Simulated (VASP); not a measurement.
# YPO4 (I4_1/amd) in VASP: further runs

Runs on YPO4. Level: PBE. Tasks: electric field gradients.

Everything below comes from runs of VASP 6.6.1. Logs are shortened: lines on timing, memory, paths and dates and some standing lists are left out, and cuts for length are marked.

### 1 Starting point

The structure is tetragonal, space group I4_1/amd (No. 141). The conventional cell has a = 6.882 Å, b = 6.882 Å, c = 6.018 Å, α = 90.00°, β = 90.00°, γ = 90.00°. Around Y (site symmetry -4m2) lie 8 O at 2.30 to 2.37 Å. P (site symmetry -4m2) is surrounded by 4 O at 1.54 Å. O (site symmetry m) has 1 P at 1.54 Å as nearest neighbours.

### 2 Electric field gradients, PBE

The input, INCAR:

```
SYSTEM = YPO4
ALGO     = Fast           ! electronic algorithm
EDIFF    = 1E-8           ! SCF threshold, eV
ENCUT    = 520            ! plane-wave cutoff, eV
GGA      = PE             ! functional
ISIF     = 2              ! what is computed and relaxed
ISMEAR   = -1             ! smearing method
LASPH    = .TRUE.         ! aspherical terms in the spheres
LCHARG   = .FALSE.        ! write CHGCAR
LEFG     = .TRUE.       
LREAL    = .FALSE.        ! projectors in reciprocal space
LWAVE    = .FALSE.        ! write WAVECAR
NBANDS   = 52             ! bands
NELM     = 100            ! most SCF steps
PREC     = Accurate       ! precision mode
SIGMA    = 0.02           ! smearing width, eV
```

The input, KPOINTS:

```
k-points
0
G
  5 5 5
  0 0 0
```

The input, POSCAR:

```
YPO4
1.0
   -3.4408500000      3.4408500000      3.0088500000
    3.4408500000     -3.4408500000      3.0088500000
    3.4408500000      3.4408500000     -3.0088500000
Y P O
2 2 8
Direct
    0.7500000000      0.2500000000      0.5000000000
    0.0000000000      0.0000000000      0.0000000000
    0.5000000000      0.5000000000      0.0000000000
    0.2500000000      0.7500000000      0.5000000000
    0.5148000000      0.3397000000      0.1751000000
    0.0897000000      0.4146000000      0.3249000000
    0.1646000000      0.3397000000      0.8249000000
    0.0897000000      0.7648000000      0.6751000000
    0.2352000000      0.9103000000      0.3249000000
    0.6603000000      0.4852000000      0.8249000000
    0.5854000000      0.9103000000      0.6751000000
    0.6603000000      0.8354000000      0.1751000000
```

Potentials or basis: VASP PAW PBE potentials, release 64 (Y_sv, P, O).

Started as:

```console
$ cat potpaw_PBE.64/Y_sv/POTCAR potpaw_PBE.64/P/POTCAR potpaw_PBE.64/O/POTCAR > POTCAR
$ mpirun -np 1 vasp_std > vasp.out
```

OUTCAR:

```text
SYSTEM = YPO4
   EDIFF = 1E-8
   ENCUT = 520
   GGA = PE
   ISIF = 2
   ISMEAR = -1
   LASPH = .TRUE.
   LREAL = .FALSE.
   NELM = 100
   PREC = Accurate

 ion  position               nearest neighbor table
   1  0.750  0.250  0.500-   5 2.30   7 2.30  10 2.30  12 2.30   6 2.37  11 2.37   8 2.37   9 2.37
                             4 3.01   4 3.01   2 3.76   2 3.76   2 3.76   2 3.76
   2  0.000  0.000  0.000-   6 2.30   8 2.30   9 2.30  11 2.30   7 2.37   5 2.37  12 2.37  10 2.37
                             3 3.01   3 3.01   1 3.76   1 3.76   1 3.76   1 3.76
   3  0.500  0.500  0.000-   5 1.54   7 1.54  10 1.54  12 1.54   2 3.01   2 3.01
   4  0.250  0.750  0.500-   6 1.54   8 1.54   9 1.54  11 1.54   1 3.01   1 3.01
   5  0.515  0.340  0.175-   3 1.54   1 2.30   2 2.37
   6  0.090  0.415  0.325-   4 1.54   2 2.30   1 2.37
   7  0.165  0.340  0.825-   3 1.54   1 2.30   2 2.37
   8  0.090  0.765  0.675-   4 1.54   2 2.30   1 2.37
   9  0.235  0.910  0.325-   4 1.54   2 2.30   1 2.37
  10  0.660  0.485  0.825-   3 1.54   1 2.30   2 2.37
  11  0.585  0.910  0.675-   4 1.54   2 2.30   1 2.37
  12  0.660  0.835  0.175-   3 1.54   1 2.30   2 2.37

  LATTYP: Found a body centered tetragonal cell.
 ALAT       =     6.8817000000
 C/A-ratio  =     0.8744496273

  Lattice vectors:

 A1 = (  -3.4408500000,   3.4408500000,   3.0088500000)
 A2 = (   3.4408500000,  -3.4408500000,   3.0088500000)
 A3 = (   3.4408500000,   3.4408500000,  -3.0088500000)

Analysis of symmetry for initial positions (statically):
=====================================================================
 Subroutine PRICEL returns:
 Original cell was already a primitive cell.

 Routine SETGRP: Setting up the symmetry group for a
 body centered tetragonal supercell.

 Subroutine GETGRP returns: Found 16 space group operations
 (whereof  8 operations were pure point group operations)
 out of a pool of 16 trial point group operations.

The static configuration has the point symmetry D_2d.
 The point group associated with its full space group is D_4h.

Analysis of symmetry for dynamics (positions and initial velocities):
=====================================================================
 Subroutine PRICEL returns:
 Original cell was already a primitive cell.

 Routine SETGRP: Setting up the symmetry group for a
 body centered tetragonal supercell.

 Subroutine GETGRP returns: Found 16 space group operations
 (whereof  8 operations were pure point group operations)
 out of a pool of 16 trial point group operations.

The dynamic configuration has the point symmetry D_2d.
 The point group associated with its full space group is D_4h.

 Subroutine INISYM returns: Found 16 space group operations
 (whereof  8 operations are pure point group operations),
 and found     1 'primitive' translations

----------------------------------------------------------------------------------------

                                     Primitive cell

  volume of cell :     142.4925

  direct lattice vectors                    reciprocal lattice vectors
    -3.440850000  3.440850000  3.008850000     0.000000000  0.145312931  0.166176446
     3.440850000 -3.440850000  3.008850000     0.145312931  0.000000000  0.166176446
     3.440850000  3.440850000 -3.008850000     0.145312931  0.145312931  0.000000000

  length of vectors
     5.721195309  5.721195309  5.721195309     0.220749766  0.220749766  0.205503518

  position of ions in fractional coordinates (direct lattice)
     0.750000000  0.250000000  0.500000000
     0.000000000  0.000000000  0.000000000
     0.500000000  0.500000000  0.000000000
     0.250000000  0.750000000  0.500000000
     0.514800000  0.339700000  0.175100000
     0.089700000  0.414600000  0.324900000
     0.164600000  0.339700000  0.824900000
     0.089700000  0.764800000  0.675100000
     0.235200000  0.910300000  0.324900000
     0.660300000  0.485200000  0.824900000
[... 106 lines left out ...]
   LORBIT       =      0    0 simple, 1 ext, 2 COOP (PROOUT), +10 PAW based schemes
   GGA     = PE    functional components
   LHFCALC =     F    Hartree Fock is set to
   AEXX    =    0.0000 exact exchange contribution
   IVDW    =     0    specifies the selected vdW correction
   LEPSILON=     F    determine dielectric tensor
   LRPA    =     F    only Hartree local field effects (RPA)
 non-spin polarized calculation
 RMM-DIIS sequential band-by-band and
  energy-cutoff  :      520.00
  volume of cell :      142.49
 maximum number of plane-waves:      3854
 NGX is ok and might be reduce to    48
   NGX = 21   NGY = 21   NGZ = 21

 number of electron      79.9999996 magnetization

 Free energy of the ion-electron system (eV)
  ---------------------------------------------------
  ext. energy  EPLUGINS =         0.00000000
  ---------------------------------------------------
  free energy    TOTEN  =       -99.75609171 eV

  energy without entropy =      -99.75609171  energy(sigma->0) =      -99.75609171

 E-fermi :   2.7985     XC(G=0): -10.4688

 val. band max:        2.3496792411   @ k =   0.0000   0.0000   0.0000
 cond. band min:       8.3670372776   @ k =  -0.4000   0.4000   0.0000
 fundamental gap:      6.0173580365
 Fermi energy:         2.7985140657

 k-point     1 :       0.0000    0.0000    0.0000
  band No.  band energies     occupation
      1     -37.5114      2.00000
      2     -37.4749      2.00000
      3     -18.2269      2.00000
      4     -18.1146      2.00000
      5     -18.1146      2.00000
      6     -18.1068      2.00000
[... 979 lines left out ...]
     51      12.0835      0.00000
     52      12.0853      0.00000

------------------------ aborting loop because EDIFF is reached ----------------------------------------

  FORCE on cell =-STRESS in cart. coord.  units (eV):
  Direction    XX          YY          ZZ          XY          YZ          ZX
  --------------------------------------------------------------------------------------
  -------------------------------------------------------------------------------------
  Total        4.4507673      4.4507673      4.7792390      0.0000000      0.0000000      0.0000000
  in kB       50.0441663     50.0441663     53.7374831      0.0000000      0.0000000      0.0000000
  external PRESSURE =      51.2752719 kB  Pullay stress =       0.0000000 kB

 VOLUME and BASIS-vectors are now :
 -----------------------------------------------------------------------------
  energy-cutoff  :      520.00
  volume of cell :      142.49
      direct lattice vectors                 reciprocal lattice vectors
    -3.440850000  3.440850000  3.008850000     0.000000000  0.145312931  0.166176446
     3.440850000 -3.440850000  3.008850000     0.145312931  0.000000000  0.166176446
     3.440850000  3.440850000 -3.008850000     0.145312931  0.145312931  0.000000000

 POSITION                                       TOTAL-FORCE (eV/Angst)
 -----------------------------------------------------------------------------------
      0.00000      3.44085      1.50442        -0.000000      0.000000     -0.000000
      0.00000      0.00000      0.00000        -0.000000      0.000000     -0.000000
      0.00000      0.00000      3.00885        -0.000000      0.000000     -0.000000
      3.44085      0.00000      1.50442        -0.000000      0.000000     -0.000000
      0.00000      1.20499      2.04421        -0.000000      0.251091     -0.127676
      2.23586      0.00000      0.53979        -0.251091      0.000000     -0.127676
      3.44085      2.23586     -0.96464        -0.000000     -0.251091     -0.127676
      4.64584      0.00000      0.53979         0.251091      0.000000     -0.127676
      3.44085     -1.20499      2.46906        -0.000000     -0.251091      0.127676
      2.23586      3.44085      0.96464        -0.251091      0.000000      0.127676
      3.44085      1.20499      2.46906        -0.000000      0.251091      0.127676
      1.20499     -0.00000      3.97349         0.251091      0.000000      0.127676
 -----------------------------------------------------------------------------------
    total drift:                                0.000000      0.000000     -0.000000

  FREE ENERGIE OF THE ION-ELECTRON SYSTEM (eV)
  ---------------------------------------------------
  free  energy   TOTEN  =       -99.7560917115 eV

  energy  without entropy=      -99.7560917115  energy(sigma->0) =      -99.75609171

 Electric field gradients (V/A^2)
---------------------------------------------------------------------
 ion       V_xx      V_yy      V_zz      V_xy      V_xz      V_yz
---------------------------------------------------------------------
   1      11.906    11.906   -23.811     0.000     0.000     0.000
   2      11.906    11.906   -23.811     0.000     0.000     0.000
   3       5.160     5.160   -10.319     0.000     0.000     0.000
   4       5.160     5.160   -10.319     0.000     0.000     0.000
   5     -50.505    29.673    20.832     0.001     0.001   -61.601
   6      29.673   -50.504    20.832     0.000    61.602     0.001
   7     -50.504    29.673    20.832     0.000     0.001    61.602
   8      29.673   -50.505    20.832     0.001   -61.601     0.001
   9     -50.505    29.673    20.832     0.001     0.001   -61.601
  10      29.673   -50.505    20.832     0.001   -61.601     0.001
  11     -50.504    29.673    20.832     0.000     0.001    61.602
  12      29.673   -50.504    20.832     0.000    61.602     0.001
---------------------------------------------------------------------

 Electric field gradients after diagonalization (V/A^2)
 (convention: |V_zz| > |V_xx| > |V_yy|)
----------------------------------------------------------------------
 ion       V_xx      V_yy      V_zz     asymmetry (V_yy - V_xx)/ V_zz
----------------------------------------------------------------------
   1      11.906    11.906   -23.811       0.000
   2      11.906    11.906   -23.811       0.000
   3       5.160     5.160   -10.319       0.000
   4       5.160     5.160   -10.319       0.000
   5     -50.505   -36.507    87.011       0.161
   6     -50.504   -36.508    87.012       0.161
   7     -50.504   -36.508    87.012       0.161
   8     -50.505   -36.507    87.011       0.161
   9     -50.505   -36.507    87.011       0.161
  10     -50.505   -36.507    87.011       0.161
  11     -50.504   -36.508    87.012       0.161
  12     -50.504   -36.508    87.012       0.161
----------------------------------------------------------------------

           NMR quadrupolar parameters

 Cq : quadrupolar parameter    Cq=e*Q*V_zz/h
 eta: asymmetry parameters     (V_yy - V_xx)/ V_zz
 Q  : nuclear electric quadrupole moment in mb (millibarn)
----------------------------------------------------------------------
 ion       Cq(MHz)       eta       Q (mb)
----------------------------------------------------------------------
   1      -0.058       0.000       1.000
   2      -0.058       0.000       1.000
   3      -0.025       0.000       1.000
   4      -0.025       0.000       1.000
   5       0.210       0.161       1.000
   6       0.210       0.161       1.000
   7       0.210       0.161       1.000
   8       0.210       0.161       1.000
   9       0.210       0.161       1.000
  10       0.210       0.161       1.000
  11       0.210       0.161       1.000
  12       0.210       0.161       1.000
----------------------------------------------------------------------
```

It took 8.9 min on 1 thread of Intel Xeon Platinum 8488C (Sapphire Rapids), shared host; peak memory 0.41 GiB.

Results:

- Free energy: -99.7561 eV
- Pressure: 5.1 GPa
- Largest force: 0.282 eV/Å
- Band gap on the k mesh: 6.02 eV, indirect (least direct gap 6.19 eV)

Forces on the atoms (eV/Å):
```
Y    0.000  0.000  0.000
Y    0.000  0.000  0.000
P    0.000  0.000  0.000
P    0.000  0.000  0.000
O    0.000  0.251 -0.128
O   -0.251  0.000 -0.128
O    0.000 -0.251 -0.128
O    0.251  0.000 -0.128
O    0.000 -0.251  0.128
O   -0.251  0.000  0.128
O    0.000  0.251  0.128
O    0.251  0.000  0.128
```

Stress tensor (GPa, compression positive):
```
5.00 0.00 0.00
0.00 5.00 0.00
0.00 0.00 5.37
```

Electric field gradients, principal values (V/Å²):
```csv
atom,Vxx,Vyy,Vzz
1 Y,11.906,11.906,-23.811
2 Y,11.906,11.906,-23.811
3 P,5.160,5.160,-10.319
4 P,5.160,5.160,-10.319
5 O,-36.507,-50.505,87.011
6 O,-36.508,-50.504,87.012
7 O,-36.508,-50.504,87.012
8 O,-36.507,-50.505,87.011
9 O,-36.507,-50.505,87.011
10 O,-36.507,-50.505,87.011
11 O,-36.508,-50.504,87.012
12 O,-36.508,-50.504,87.012
```

Caveat: an odd mesh through Γ misses points on the zone boundary, where band edges often lie.

[end of part 1 of 2]
